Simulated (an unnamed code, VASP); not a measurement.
# MnSe: VASP beside the unnamed code, part 2 of 2

Aim: how closely do two programs agree when they are given the same cell, functional and k mesh? The cell is taken from a series of runs on this material, whose earlier steps may have relaxed, scaled, displaced or heated it; both programs get it as it stands.

VASP 6.6.1 and the unnamed code.

So far: The starting structure; VASP: relaxation of cell and atoms, PBEsol.

## (3) the unnamed code: relaxation of cell and atoms, PBEsol

Level of this step: the unnamed code beside VASP: Kohn-Sham DFT, plane waves, PBEsol (unnamed code).

The unnamed code runs on its default PAW (the set named soft_2) files.

The same cell, functional, mesh and smearing now go to the unnamed code, which takes its cutoff from its data sets.

Input file input.yaml:

```yaml
crystal:
  lattice:
    - [0.0, 2.6114030516, 2.6114030516]
    - [2.6114030516, 0.0, 2.6114030516]
    - [2.6114030516, 2.6114030516, 0.0]
  atoms:
    - { symbol: Mn, position: [0.0, 0.0, 0.0], spin: 4.27 }
    - { symbol: Se, position: [0.5, 0.5, 0.5] }
kpoints:
  mp_grid: { grid: [10, 10, 10] }
hamiltonian:
  xc: pbesol
scf:
  occupations: { method: gaussian, width: 0.1 }
output:
  forces: true
  stress: true
  eigenvalues: true
  populations: true
  write_density: true
  write_potential: true
  elf: true
  volumetric_format: npy
magnetization:
  spin_polarized: true
relax:
  adjacent_minimum: "off"
  f_tol: 0.005
  max_steps: 80
  cell: { stress_tol: 0.05 }
```

Started as:

```sh
dft run input.yaml --threads 4 --pin off --max-ram 10240MiB --backend cpu --events-out ev --progress --plain --runs-dir out
```

Numbers of over 12 decimals in the logs are rounded to 6 here.

Output:

```text
Engine: dft, aarch64-unknown-linux-gnu
Pseudopotentials: kind: paw
Pseudopotential: Mn, paw, valence charge 15, recommended cutoff 420 eV (normal), Mn.paw
Pseudopotential: Se, paw, valence charge 16, recommended cutoff 420 eV (normal), Se.paw
Functional definition: PBEsol
  exchange = pbesol_x
  correlation = pbesol_c
Crystal: 2 atoms, lattice volume = 35.617 Å³
Basis set: ecut = 420 eV, 725 PW (Γ), exchange–correlation on 50×50×50 points (8 copies of the dense FFT grid, shifted against one another)
Bands: 22, of which v1, the nominal top of the filled ones, is band 16 counted from 1 (15 counted from 0)
Symmetry: 48 space group operations
Space group: Fm-3m (ITA 225), of the structure as read, at distance tolerance 3.3e-5 Å
Magnetic group: BNS 225.116 (UNI 1618), of the structure as read, at distance tolerance 3.3e-5 Å
k-points: 47 of 1000
Non-local potential: Mn, projectors of the file, l = 0: 3, l = 1: 2, l = 2: 3, l = 3: 1
Non-local potential: Se, projectors of the file, l = 0: 2, l = 1: 2, l = 2: 3, l = 3: 1
PAW form: soft (Blöchl's): semilocal exchange-correlation on the pseudo side does not see the compensation charge
PAW frozen core: Mn, regenerated for the run's functional, and the local potential with it (the file was generated under x = pbe(κ = 0.804, μ = 0.219515), c = pbe(β = 0.066725))
PAW frozen core: Se, regenerated for the run's functional, and the local potential with it (the file was generated under x = pbe(κ = 0.804, μ = 0.219515), c = pbe(β = 0.066725))
PAW one-centre angular grid: Mn, 590 points (default); XC on 64 Gauss nodes
PAW one-centre angular grid: Se, 590 points (default); XC on 64 Gauss nodes
Initial density: superposition of atomic densities (chi_scale 0.1, normalization cell, long waves kept (reshape's long-wave potential 0.00 eV rms))
Starting moments: Σ|m| = 4.27 μB on 1 of 2 sites
Initial wavefunctions: pseudopotential atomic-orbital guess
Functional: x = pbesol(κ = 0.804, μ = 0.123457), c = pbesol(β = 0.046)
SCF iter   1: F=—  HF=-9293.841406 eV  |F-HF|=—  |Δ(HF+E_count)|=         —  Δρ=7.88e-2 (↑7.88e-2 ↓6.47e-2)  dr2=7.79e0  dr2_m=3.08e-2  M=4.057 μB ∫|m|=4.074 μB  β_m=0.30  ethr=3.10e-3  ⟨swp⟩=4.9  Hψ=8297  notcnv=0
Mixer restart at iter 1: flushing history
preconditioner: auto → Kerker (q_TF=auto, 2.666 Å⁻¹)  [metal: Δε(μ)=0.046 eV  Ē_g=9.703 eV  σ=0.100 eV  W_gap=0.25  n_scr=14 (ndim 8)  ℏωp=22.4 eV  f_vac=0.000  D(μ)=1.66/eV (n_scr^D=14)]
spin=Collinear: Kerker preconditioning applied to the charge; magnetization (m = ρ↑ − ρ↓) channel mixes plain (no charge-response kernel on spin).
SCF iter   2: F=—  HF=-9293.655107 eV  |F-HF|=—  |Δ(HF+E_count)|=   1.86e-1  Δρ=3.32e-2 (↑3.21e-2 ↓3.32e-2)  dr2=2.12e0  dr2_m=2.12e-3  M=4.133 μB ∫|m|=4.142 μB  β_m=0.41  ethr=3.10e-3  ⟨swp⟩=2.9  Hψ=4905  notcnv=0  defer=118
SCF iter   3: F=—  HF=-9293.551815 eV  |F-HF|=—  |Δ(HF+E_count)|=   1.03e-1  Δρ=1.42e-2 (↑1.19e-2 ↓1.42e-2)  dr2=3.28e-1  dr2_m=7.05e-3  M=4.162 μB ∫|m|=4.169 μB  β_m=0.64  ethr=3.10e-3  ⟨swp⟩=2.5  Hψ=3418  notcnv=0  defer=119
SCF iter   4: F=—  HF=-9293.404708 eV  |F-HF|=—  |Δ(HF+E_count)|=   1.47e-1  Δρ=7.04e-3 (↑7.04e-3 ↓7.00e-3)  dr2=3.99e-2  dr2_m=2.30e-4  M=4.206 μB ∫|m|=4.213 μB  β_m=0.82  ethr=1.06e-3  ⟨swp⟩=3.1  Hψ=4027  notcnv=0  defer=119
SCF iter   5: F=—  HF=-9293.430620 eV  |F-HF|=—  |Δ(HF+E_count)|=         —  Δρ=4.03e-3 (↑2.36e-3 ↓4.03e-3)  dr2=2.12e-3  dr2_m=2.91e-3  M=4.260 μB ∫|m|=4.266 μB  β_m=0.82  ethr=1.29e-4  ⟨swp⟩=2.1  Hψ=3115  notcnv=0  defer=124
Mixer restart at iter 5: flushing history
SCF iter   6: F=—  HF=-9293.431356 eV  |F-HF|=—  |Δ(HF+E_count)|=   7.36e-4  Δρ=1.32e-3 (↑1.23e-3 ↓1.32e-3)  dr2=2.54e-4  dr2_m=4.62e-4  M=4.267 μB ∫|m|=4.273 μB  β_m=0.91  ethr=6.83e-6  ⟨swp⟩=2.1  Hψ=3458  notcnv=0  defer=124
SCF iter   7: F=—  HF=-9293.431420 eV  |F-HF|=—  |Δ(HF+E_count)|=   6.34e-5  Δρ=4.43e-4 (↑4.43e-4 ↓3.85e-4)  dr2=2.59e-4  dr2_m=8.92e-7  M=4.269 μB ∫|m|=4.275 μB  β_m=0.74  ethr=8.19e-7  ⟨swp⟩=2.0  Hψ=3525  notcnv=0  defer=124
SCF iter   8: F=—  HF=-9293.431206 eV  |F-HF|=—  |Δ(HF+E_count)|=   2.13e-4  Δρ=1.89e-4 (↑1.17e-4 ↓1.89e-4)  dr2=1.77e-5  dr2_m=1.44e-6  M=4.269 μB ∫|m|=4.275 μB  β_m=0.87  ethr=8.19e-7  ⟨swp⟩=2.0  Hψ=3420  notcnv=0  defer=124
SCF iter   9: F=—  HF=-9293.431218 eV  |F-HF|=—  |Δ(HF+E_count)|=   1.16e-5  Δρ=1.09e-4 (↑1.09e-4 ↓6.62e-5)  dr2=2.53e-6  dr2_m=1.82e-6  M=4.267 μB ∫|m|=4.273 μB  β_m=0.81  ethr=5.70e-8  ⟨swp⟩=2.0  Hψ=3391  notcnv=0  defer=124
SCF iter  10: F=—  HF=-9293.431216 eV  |F-HF|=—  |Δ(HF+E_count)|=   1.63e-6  Δρ=3.02e-5 (↑3.02e-5 ↓2.71e-5)  dr2=1.14e-6  dr2_m=6.19e-8  M=4.267 μB ∫|m|=4.273 μB  β_m=0.90  ethr=8.17e-9  ⟨swp⟩=2.0  Hψ=3302  notcnv=0  defer=124
SCF iter  11: F=—  HF=-9293.431217 eV  |F-HF|=—  |Δ(HF+E_count)|=   2.97e-7  Δρ=1.30e-5 (↑1.30e-5 ↓8.38e-6)  dr2=1.12e-7  dr2_m=2.86e-9  M=4.267 μB ∫|m|=4.273 μB  β_m=0.95  ethr=3.68e-9  ⟨swp⟩=2.0  Hψ=2491  notcnv=0  defer=124
SCF iter  12: F=-9293.431217 eV  HF=-9293.431217 eV  |F-HF|=5.46e-11  |Δ(HF+E_count)|=   1.78e-9  Δρ=8.94e-7 (↑8.94e-7 ↓8.58e-7)  dr2=1.27e-9  dr2_m=1.21e-11  M=4.267 μB ∫|m|=4.273 μB  ethr=3.23e-10  ⟨swp⟩=7.9  Hψ=12909  notcnv=0
SCF 1 converged in 12 iterations: F = -9293.431217 eV  dr2 = 1.27e-9
  greatest PAW one-centre occupation: 1.003 electrons in one spin orbital (limit 2), on the Mn atom at site 0 (counted from 0), in its partial waves of l = 1
relax step   1: F+E_penalty+E_count = -9293.43121669 eV  Δ(F+E_penalty+E_count) = +0.000e0 eV  max|allowed force component| = 4.930e-31 eV/Å  Δτ_max = 0.0000 Å  P = -0.044 GPa  Ω = 35.617 Å³  (12 SCF iters, dr2 threshold 1.00e-7 eV, accepted)
Initial density: handed on by an earlier stage of this run
Starting moments: Σ|m| = 4.27 μB on 1 of 2 sites; this step starts from the density that it was given
Initial wavefunctions: pseudopotential atomic-orbital guess (no wavefunctions were taken with the density)
iter 1 solved again at ethr=4.72e-9 eV; its pass at ethr=3.10e-3 eV (dr2=1.46e-6 eV) is discarded
SCF iter   1: F=—  HF=-9293.431217 eV  |F-HF|=—  |Δ(HF+E_count)|=         —  Δρ=9.15e-7 (↑9.15e-7 ↓8.47e-7)  dr2=1.25e-9  dr2_m=2.23e-11  M=4.267 μB ∫|m|=4.273 μB  β_m=0.65  ethr=4.72e-9  ⟨swp⟩=3.0  Hψ=14801  notcnv=0
preconditioner: auto → none  [metal: Δε(μ)=0.038 eV  Ē_g=9.810 eV  σ=0.100 eV  W_gap=0.21  n_scr=8 (ndim 8)  ℏωp=22.4 eV  f_vac=0.000  D(μ)=1.18/eV (n_scr^D=14)]
SCF iter   2: F=—  HF=-9293.431217 eV  |F-HF|=—  |Δ(HF+E_count)|=  3.09e-11  Δρ=4.31e-7 (↑4.31e-7 ↓3.47e-7)  dr2=1.59e-10  dr2_m=2.25e-12  M=4.267 μB ∫|m|=4.273 μB  β_m=0.56  ethr=4.03e-12  ⟨swp⟩=2.0  Hψ=3483  notcnv=0
SCF iter   3: F=—  HF=-9293.431217 eV  |F-HF|=—  |Δ(HF+E_count)|=  9.64e-11  Δρ=4.23e-7 (↑4.23e-7 ↓1.15e-7)  dr2=5.03e-11  dr2_m=1.42e-11  M=4.267 μB ∫|m|=4.273 μB  β_m=0.48  ethr=1.00e-12  ⟨swp⟩=2.0  Hψ=3263  notcnv=0
SCF iter   4: F=—  HF=-9293.431217 eV  |F-HF|=—  |Δ(HF+E_count)|=  2.00e-11  Δρ=9.69e-8 (↑7.07e-8 ↓9.69e-8)  dr2=3.60e-12  dr2_m=1.50e-12  M=4.267 μB ∫|m|=4.273 μB  β_m=0.74  ethr=1.00e-12  ⟨swp⟩=1.5  Hψ=2143  notcnv=0
SCF iter   5: F=-9293.431217 eV  HF=-9293.431217 eV  |F-HF|=5.46e-12  |Δ(HF+E_count)|=  2.18e-11  Δρ=1.36e-7 (↑3.19e-8 ↓1.36e-7)  dr2=6.88e-12  dr2_m=1.97e-12  M=4.267 μB ∫|m|=4.273 μB  ethr=1.00e-12  ⟨swp⟩=3.2  Hψ=7483  notcnv=0
SCF 2 converged in 5 iterations: F = -9293.431217 eV  dr2 = 6.88e-12
relax step   2: F+E_penalty+E_count = -9293.43121669 eV  Δ(F+E_penalty+E_count) = -1.746e-10 eV  max|allowed force component| = 1.150e-30 eV/Å  Δτ_max = 0.0000 Å  P = -0.044 GPa  Ω = 35.617 Å³  stress off target by 4.44e-2 GPa  SCF on the basis re-selected at this cell (its energy is not comparable with the rows above)  (5 SCF iters)
basis re-selected at this cell: Δ(F+E_penalty+E_count) = -1.746e-10 eV, ΔP = +0.000 GPa vs the last step (what re-selecting the basis moved, of the pressure what is left beyond the Pulay correction that the steps carried, after the strain that the cell walked since its last selection, with what the two solves' SCF thresholds leave and, on support functions, any second-order correction that the steps lacked; it is no  [...]
SCF converged after 5 iterations
Magnetization: 4.2674 μB (17.6337 up, 13.3663 down)
Absolute magnetization: 4.2713 μB (∫|ρ↑−ρ↓|, with the PAW one-centre terms)
Spin contamination: 0.0532 ħ² per cell (⟨S²⟩ above its minimum at these occupations)
Per-site moments (μB) at R_I (Å): [(3.886267, 1.077203758785), (0.068307, 1.077203758785)]
Free energy (F): -9293.431217 eV
Harris-Foulkes:  -9293.431217 eV  (|F-HF|=5.46e-12)
Internal energy: -9293.425309 eV  (E = F + TS)
E sigma→0 (E₀):  -9293.428263 eV
Entropy (-TS):   -0.005907 eV (-2.954 meV/atom)
Fermi energy:    13.040863 eV
--- Per-component energies (eV) ---
  E_band       = -595.959636
  E_kinetic    = 421.619662
  E_local      = -4164.604800  (includes V_loc(G=0)·N_el)
  E_nonlocal   = -340.103011
  E_hartree    = 1908.952842
  E_xc         = -214.824986
  E_vxc        = -241.390857  (∫ρ·V_xc dr)
  E_paw        = -3144.459890  (= ΣΔE_a)
  E_vpaw       = -89.385816  (= ΣTr[D̂ρ^β])
  E_aug_tail   = -0.000605  (compensation charges beyond the density's cutoff)
  E_ewald      = -3761.182621
  E_core_change = 1.178101  (= ΣΔE_core)
  E_smearing   = -0.005907  (= −TS)
  E_closure    = -0.000000  (closes the sum)
  Σ components = -9293.431217   (vs F -9293.431217, Δ=0.00e0)
--- Forces (eV/Å), atoms counted from 1 ---
  atom   1  Mn    -0.00000000     0.00000000     0.00000000
  atom   2  Se    -0.00000000     0.00000000     0.00000000
  max |Σ_I F_I| component: 5.32e-30 eV/Å
--- Stress (GPa, compression-positive) ---
       -0.044369       0.000000      -0.000000
        0.000000      -0.044369      -0.000000
        0.000000       0.000000      -0.044369
  P = ⅓ Tr σ = -0.0444 GPa (-0.444 kbar)
--- Band table (eV; the first three rows and the last of 94) ---
  k-point 0 ↑: bands = [... 12 lower, 9.6619, 9.7584, 9.7584, 11.4518, 11.4518, 11.4518, 14.9057, 21.6549, ... 2 higher]
  k-point 1 ↑: bands = [... 12 lower, 9.4333, 9.7271, 9.7271, 10.8752, 11.8137, 11.8137, 15.6965, 20.5752, ... 2 higher]
  k-point 2 ↑: bands = [... 12 lower, 8.8985, 9.8548, 9.8548, 10.4726, 12.5021, 12.5021, 16.6417, 20.0294, ... 2 higher]
  k-point 46 ↓: bands = [... 12 lower, 8.6271, 13.3627, 13.8494, 13.9571, 14.2100, 14.2757, 18.1299, 20.4893, ... 2 higher]
--- Relaxed structure (1 steps of the walk, 1 accepted, 1 SCFs on fresh bases) ---
  F+E_penalty+E_count = -9293.43121669 eV   max|allowed force component| = 1.150e-30 eV/Å   (the final SCF, on the basis selected at the relaxed cell)
  cell:  # Å, volume = 35.6165 Å³
    - [0.0, 2.6114030516, 2.6114030516]
    - [2.6114030516, 0.0, 2.6114030516]
    - [2.6114030516, 2.6114030516, 0.0]
  atoms:
    - { symbol: Mn, position: [0.0, 0.0, 0.0] }
    - { symbol: Se, position: [0.5, 0.5, 0.5] }
--- Löwdin populations: 2 sites ---
  site symbol       q [e]    m [muB]
     0     Mn     14.1557     4.1054
     1     Se     16.6776     0.1396
  spilling = 0.005377 (of n_electrons = 31.000000)
```

Run time: 2.9 s. Hardware: 4 threads of Arm Neoverse V2, shared host; peak memory 0.38 GiB.

## (4) Comparison

Known differences besides the potentials themselves: the data sets hold 31 valence electrons in the unnamed code (on its default PAW (the set named soft_2) files) and 19 in VASP; the cutoff is 420 eV in the unnamed code and 600 eV in VASP; the unnamed code makes its cores anew for this functional, VASP keeps those of its PBE data sets; the unnamed code adds a Pulay correction to the stress that steers its cell, VASP none; site moments are counted in spheres of each program's own size. Total energies have different zeros and are not compared.

Both answers:

```tsv
quantity	unnamed code	VASP	difference
volume (Å³)	35.62	35.67	-0.16 %
edge a after relaxation, in the typed setting (Å)	3.693	3.695	-0.05 %
total moment (μB)	4.27	4.27	0.00
moment on Mn1 (μB)	3.89	3.93	-0.04
moment on Se2 (μB)	0.07	0.06	+0.01
```

## (5) Outcome

- difference in volume (relaxation of cell and atoms, PBEsol): -0.16 %

The difference in volume is -0.16 % (relaxation of cell and atoms, PBEsol), within the 1.2 % picked in this series as the mark of a large difference, as far as the stopping tolerances let one tell. The data sets hold unlike numbers of valence electrons (31 in the unnamed code and 19 in VASP), so part of the differences may come from the potentials. How closely two codes agree says nothing of how well the functional describes the real material.

[Lines on the potential files, build, host, timing and source positions are cut from VASP's logs without a mark.]

[Logs are printed without paths, hosts, clocks, repeated set-up lines and the standing remarks that a program may print on its own settings, such as how far it seeks lower states.]

[Hosts, paths, dates, database ids (printed as entryN), source tags and the programs' standing remarks are cut or masked in the printed files.]

[VASP runs that did not converge can be left out without a line of their own.]
